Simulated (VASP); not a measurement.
# DyN (Fm-3m) in VASP: single point with PBEsol+U

Aim: the single point of DyN with PBEsol+U.

Everything below comes from runs of VASP 6.6.1. Logs are shortened: lines on timing, memory, paths and dates and some standing lists are left out, and cuts for length are marked.

## Step 1: The cell of the first run

It takes space group Fm-3m (No. 225, cubic). The conventional cell has a = 4.800 Å, b = 4.800 Å, c = 4.800 Å, α = 90.00°, β = 90.00°, γ = 90.00°. Dy (site symmetry m-3m) has 6 N at 2.40 Å within 3.2 Å. N (site symmetry m-3m) has 6 Dy at 2.40 Å within 3.2 Å.

## Step 2: Single point, PBEsol+U, collinear spin, ferromagnetic start

INCAR

```
ALGO     = Normal         # electronic algorithm
EDIFF    = 1E-6           # SCF threshold, eV
ENCUT    = 1330           # plane-wave cutoff, eV
GGA      = PS             # functional
GGA_COMPAT= False        
ISIF     = 2              # what is computed and relaxed
ISMEAR   = 0              # smearing method
ISPIN    = 2              # spin polarisation
LASPH    = True           # aspherical terms in the spheres
LCHARG   = False          # write CHGCAR
LDAU     = True           # DFT+U
LDAUJ    = 0 0          
LDAUL    = 3 -1           # shell
LDAUPRINT= 1            
LDAUTYPE = 2            
LDAUU    = 6 0            # U, eV
LMAXMIX  = 6              # l up to which the mixer works
LORBIT   = 11             # projections on sites
LREAL    = False          # projectors in reciprocal space
LWAVE    = False          # write WAVECAR
MAGMOM   = 5.55 0         # initial moments
NBANDS   = 24             # bands
NELM     = 200            # most SCF steps
PREC     = Accurate       # precision mode
SIGMA    = 0.1            # smearing width, eV
```

KPOINTS

```
k-points
0
Gamma
  8 8 8
```

POSCAR

```
DyN
1.0
    0.0000000000      2.3998286065      2.3998286065
    2.3998286065      0.0000000000      2.3998286065
    2.3998286065      2.3998286065      0.0000000000
Dy N
1 1
Direct
    0.0000000000      0.0000000000      0.0000000000
    0.5000000000      0.5000000000      0.5000000000
```

Potentials or basis: VASP PAW PBE potentials, release 64 (Dy, N_h).

The run is started by

```bash
$ cat potpaw_PBE.64/Dy/POTCAR potpaw_PBE.64/N_h/POTCAR > POTCAR
$ mpirun -np 1 vasp_std > vasp.out
```

OUTCAR:

```text
EDIFF = 1E-6
   ENCUT = 1330
   GGA = PS
   ISIF = 2
   ISMEAR = 0
   ISPIN = 2
   LASPH = True
   LORBIT = 11
   LREAL = False
   NELM = 200
   PREC = Accurate

 ion  position               nearest neighbor table
   1  0.000  0.000  0.000-   2 2.40   2 2.40   2 2.40   2 2.40   2 2.40   2 2.40
   2  0.500  0.500  0.500-   1 2.40   1 2.40   1 2.40   1 2.40   1 2.40   1 2.40

  LATTYP: Found a face centered cubic cell.
 ALAT       =     4.7996572130

  Lattice vectors:

 A1 = (   0.0000000000,   2.3998286065,   2.3998286065)
 A2 = (   2.3998286065,   0.0000000000,   2.3998286065)
 A3 = (   2.3998286065,   2.3998286065,   0.0000000000)

Analysis of symmetry for initial positions (statically):
=====================================================================
 Subroutine PRICEL returns:
 Original cell was already a primitive cell.

 Routine SETGRP: Setting up the symmetry group for a
 face centered cubic supercell.

 Subroutine GETGRP returns: Found 48 space group operations
 (whereof 48 operations were pure point group operations)
 out of a pool of 48 trial point group operations.

The static configuration has the point symmetry O_h .

Analysis of symmetry for dynamics (positions and initial velocities):
=====================================================================
 Subroutine PRICEL returns:
 Original cell was already a primitive cell.

 Routine SETGRP: Setting up the symmetry group for a
 face centered cubic supercell.

 Subroutine GETGRP returns: Found 48 space group operations
 (whereof 48 operations were pure point group operations)
 out of a pool of 48 trial point group operations.

The dynamic configuration has the point symmetry O_h .

Analysis of structural, dynamic, and magnetic symmetry:
=====================================================================
 Subroutine PRICEL returns:
[... 185 lines left out ...]
  o =  1.0002  v =  0.6124  0.0000 -0.7906  0.0000  0.0025  0.0000  0.0019  0.0000  0.0000  0.0000  0.0000  0.0000  0.0000  0.0000      0.0000  0.0000  0.0000  0.0000  0.0000  0.0000  0.0000  0.0000  0.0000  0.0000  0.0000  0.0000  0.0000  0.0000
  o =  1.0002  v =  0.0019  0.0000 -0.0025  0.0000 -0.7906  0.0001 -0.6124  0.0000  0.0000  0.0000  0.0000  0.0000  0.0000  0.0000      0.0000  0.0000  0.0000  0.0000  0.0000  0.0000  0.0000  0.0000  0.0000  0.0000  0.0000  0.0000  0.0000  0.0000
  o =  1.0002  v =  0.0000  0.0000 -0.0000  0.0000 -0.0000 -1.0000 -0.0000  0.0000  0.0000  0.0000  0.0000  0.0000  0.0000  0.0000      0.0000  0.0000  0.0000  0.0000  0.0000  0.0000  0.0000  0.0000  0.0000  0.0000  0.0000  0.0000  0.0000  0.0000
  o =  1.0064  v =  0.7906 -0.0000  0.6124  0.0001 -0.0042  0.0000  0.0054  0.0000  0.0000  0.0000  0.0000  0.0000  0.0000  0.0000      0.0000  0.0000  0.0000  0.0000  0.0000  0.0000  0.0000  0.0000  0.0000  0.0000  0.0000  0.0000  0.0000  0.0000
  o =  1.0064  v =  0.0054 -0.0000  0.0042 -0.0051  0.6123 -0.0000 -0.7905  0.0000  0.0000  0.0000  0.0000  0.0000  0.0000  0.0000      0.0000  0.0000  0.0000  0.0000  0.0000  0.0000  0.0000  0.0000  0.0000  0.0000  0.0000  0.0000  0.0000  0.0000
  o =  1.0064  v =  0.0001 -0.0000  0.0000 -1.0000 -0.0031 -0.0000  0.0040  0.0000  0.0000  0.0000  0.0000  0.0000  0.0000  0.0000      0.0000  0.0000  0.0000  0.0000  0.0000  0.0000  0.0000  0.0000  0.0000  0.0000  0.0000  0.0000  0.0000  0.0000

 number of electron      24.9999999 magnetization       5.1375596

 Free energy of the ion-electron system (eV)
  ---------------------------------------------------
  ext. energy  EPLUGINS =         0.00000000
  ---------------------------------------------------
  free energy    TOTEN  =       -17.92565256 eV

  energy without entropy =      -17.88524219  energy(sigma->0) =      -17.90544737

 E-fermi :   5.0749     XC(G=0): -12.5076

 val. band max:        5.0687044877   @ k =  -0.2500   0.2500   0.0000
 cond. band min:       5.0827487693   @ k =   0.5000   0.2500   0.0000
 fundamental gap:      0.0140442817
 Fermi energy:         5.0748584908

 spin component 1

 k-point     1 :       0.0000    0.0000    0.0000
  band No.  band energies     occupation
      1     -42.4715      1.00000
      2     -17.5912      1.00000
      3     -17.5912      1.00000
      4     -17.5912      1.00000
      5      -9.2322      1.00000
      6      -3.0483      1.00000
[... 1289 lines left out ...]
     23      20.8304      0.00000
     24      21.0463      0.00000

 [... further k-points ...]

------------------------ aborting loop because EDIFF is reached ----------------------------------------

  FORCE on cell =-STRESS in cart. coord.  units (eV):
  Direction    XX          YY          ZZ          XY          YZ          ZX
  --------------------------------------------------------------------------------------
  -------------------------------------------------------------------------------------
  Total       -0.0296440     -0.0296440     -0.0296440     -0.0000000     -0.0000000      0.0000000
  in kB       -1.7182114     -1.7182114     -1.7182114     -0.0000000     -0.0000000      0.0000000
  external PRESSURE =      -1.7182114 kB  Pullay stress =       0.0000000 kB

 VOLUME and BASIS-vectors are now :
 -----------------------------------------------------------------------------
  energy-cutoff  :     1330.00
  volume of cell :       27.64
      direct lattice vectors                 reciprocal lattice vectors
     0.000000000  2.399828606  2.399828606    -0.208348212  0.208348212  0.208348212
     2.399828606  0.000000000  2.399828606     0.208348212 -0.208348212  0.208348212
     2.399828606  2.399828606  0.000000000     0.208348212  0.208348212 -0.208348212

 POSITION                                       TOTAL-FORCE (eV/Angst)
 -----------------------------------------------------------------------------------
      0.00000      0.00000      0.00000        -0.000000      0.000000      0.000000
      2.39983      2.39983      2.39983         0.000000      0.000000      0.000000
 -----------------------------------------------------------------------------------
    total drift:                                0.000000     -0.000000     -0.000000

  FREE ENERGIE OF THE ION-ELECTRON SYSTEM (eV)
  ---------------------------------------------------
  free  energy   TOTEN  =       -17.9256525562 eV

  energy  without entropy=      -17.8852421888  energy(sigma->0) =      -17.90544737

 total charge

# of ion       s       p       d       f       tot
--------------------------------------------------
    1        2.112   5.925   0.774   8.951  17.762
    2        0.725   1.445   0.000   0.000   2.170
--------------------------------------------------
tot          2.837   7.370   0.774   8.951  19.932

 magnetization (x)

# of ion       s       p       d       f       tot
--------------------------------------------------
    1        0.005  -0.045   0.025   5.065   5.050
    2       -0.002   0.010   0.000   0.000   0.008
--------------------------------------------------
tot          0.004  -0.035   0.025   5.065   5.058
```

stdout:

```text
POSCAR found type information on POSCAR DyN
 POSCAR found :  2 types and       2 ions
 scaLAPACK will be used
 -----------------------------------------------------------------------------
|                                                                             |
|                                                                             |
|     You enforced a specific xc type in the INCAR file but a different       |
|     I HOPE YOU KNOW WHAT YOU ARE DOING!                                     |
|                                                                             |
 -----------------------------------------------------------------------------

 LDA part: xc-table for (Slater+PW92), standard interpolation
 POSCAR, INCAR and KPOINTS ok, starting setup
 FFT: planning ... GRIDC
 FFT: planning ... GRID_SOFT
 FFT: planning ... GRID
 WAVECAR not read
 entering main loop
```

It took 7.5 min on 1 thread of Intel Xeon Platinum 8488C (Sapphire Rapids), shared host; peak memory 0.41 GiB.

Results:

```yaml
Free_energy: -17.9257 eV
Pressure: -0.2 GPa
Net_moment: 5.14 μB per cell
Site_moments: Dy +5.05; N +0.01 μB
Valence_electrons_inside_the_program's_atomic_spheres: Dy 17.76; N 2.17
```

Eigenvalues of the final occupation matrices:
| site | spin | trace | eigenvalues |
| --- | --- | --- | --- |
| site 1 f | 1 | 7.02 | 1.00 1.00 1.00 1.00 1.01 1.01 1.01 |
| site 1 f | 2 | 1.95 | 0.01 0.01 0.01 0.31 0.31 0.31 0.99 |

Caveat: the magnetic or orbital state may not be the lowest; the PAW data sets were made with another functional, which shifts forces and pressure a little; spin-orbit coupling is left out, which moves the levels of the heavy elements. The state reached can hang on the start; a lower one may exist.
